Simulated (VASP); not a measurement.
# Te: relaxation of the cell

Te, P3_121 (no. 152), 3 atoms in the cell. PBE; PAW potentials Te (PBE set).

## Input

INCAR.step1:
```
SYSTEM = Te
PREC = Accurate
ENCUT = 400
EDIFF = 1E-8
ISMEAR = 0
SIGMA = 0.02
LREAL = .False.
LASPH = .True.
ALGO = Normal
NELM = 120
LWAVE = .False.
LCHARG = .False.
GGA = PE
IBRION = 2
ISIF = 3
NSW = 60
EDIFFG = -0.005
KPAR = 4
```

INCAR.step2, as INCAR.step1 but for:
```
- IBRION = 2
- EDIFFG = -0.005
+ IBRION = 1
+ EDIFFG = -0.001
```

KPOINTS:
```
k-points
0
Gamma
  8 8 6
```

POSCAR.step1:
```
Te
1.0
    4.4540000000      0.0000000000      0.0000000000
   -2.2270000000      3.8572771485      0.0000000000
    0.0000000000      0.0000000000      5.9240000000
Te
3
Direct
    0.7310000000      0.7310000000      0.0000000000
    0.0000000000      0.2690000000      0.6666666667
    0.2690000000      0.0000000000      0.3333333333
```

Commands (each step's output is kept before the next begins):
```
cat potpaw_PBE.64/Te/POTCAR > POTCAR
cp INCAR.step1 INCAR
cp POSCAR.step1 POSCAR
mpirun -np 4 vasp_std > vasp.out
cp CONTCAR POSCAR
cp INCAR.step2 INCAR
mpirun -np 4 vasp_std > vasp.out
```

## Result

- Volume (A^3): 105.059
- Pressure left (GPa): 0.00
- Ionic steps: 16
- SCF steps in all: 149

Ionic steps (each pass sets up its plane waves anew for its first cell):

| Pass | Step | Energy (eV) | Largest force (eV/A) | Volume (A^3/atom) | Pressure (GPa) | SCF steps |
|---|---|---|---|---|---|---|
| 1 | 1 | -9.41780 | 0.1617 | 33.9254 | 1.44 | 16 |
| 1 | 2 | -9.42531 | 0.1025 | 35.4440 | -0.84 | 12 |
| 1 | 3 | -9.43098 | 0.0030 | 34.8264 | 0.02 | 11 |
| 1 | 4 | -9.43098 | 0.0061 | 34.8446 | -0.01 | 8 |
| 1 | 5 | -9.43113 | 0.0077 | 34.8679 | -0.01 | 10 |
| 1 | 6 | -9.43137 | 0.0126 | 34.9376 | -0.02 | 10 |
| 1 | 7 | -9.43138 | 0.0138 | 34.9541 | -0.02 | 8 |
| 1 | 8 | -9.43140 | 0.0028 | 34.9193 | 0.05 | 9 |
| 1 | 9 | -9.43140 | 0.0060 | 34.9293 | 0.03 | 8 |
| 1 | 10 | -9.43143 | 0.0036 | 34.9507 | 0.03 | 8 |
| 1 | 11 | -9.43145 | 0.0010 | 34.9917 | 0.02 | 9 |
| 2 | 12 | -9.43174 | 0.0010 | 34.9917 | 0.02 | 15 |
| 2 | 13 | -9.43174 | 0.0022 | 35.0127 | -0.01 | 7 |
| 2 | 14 | -9.43175 | 0.0011 | 35.0075 | 0.00 | 6 |
| 2 | 15 | -9.43175 | 0.0010 | 35.0099 | 0.00 | 6 |
| 2 | 16 | -9.43175 | 0.0008 | 35.0197 | 0.00 | 6 |

The volume after each pass is 34.9916, 35.0197 A^3/atom.

VASP 6.6.1 took 94 s on 4 cores (Intel Xeon Platinum 8488C (Sapphire Rapids)), a shared host.
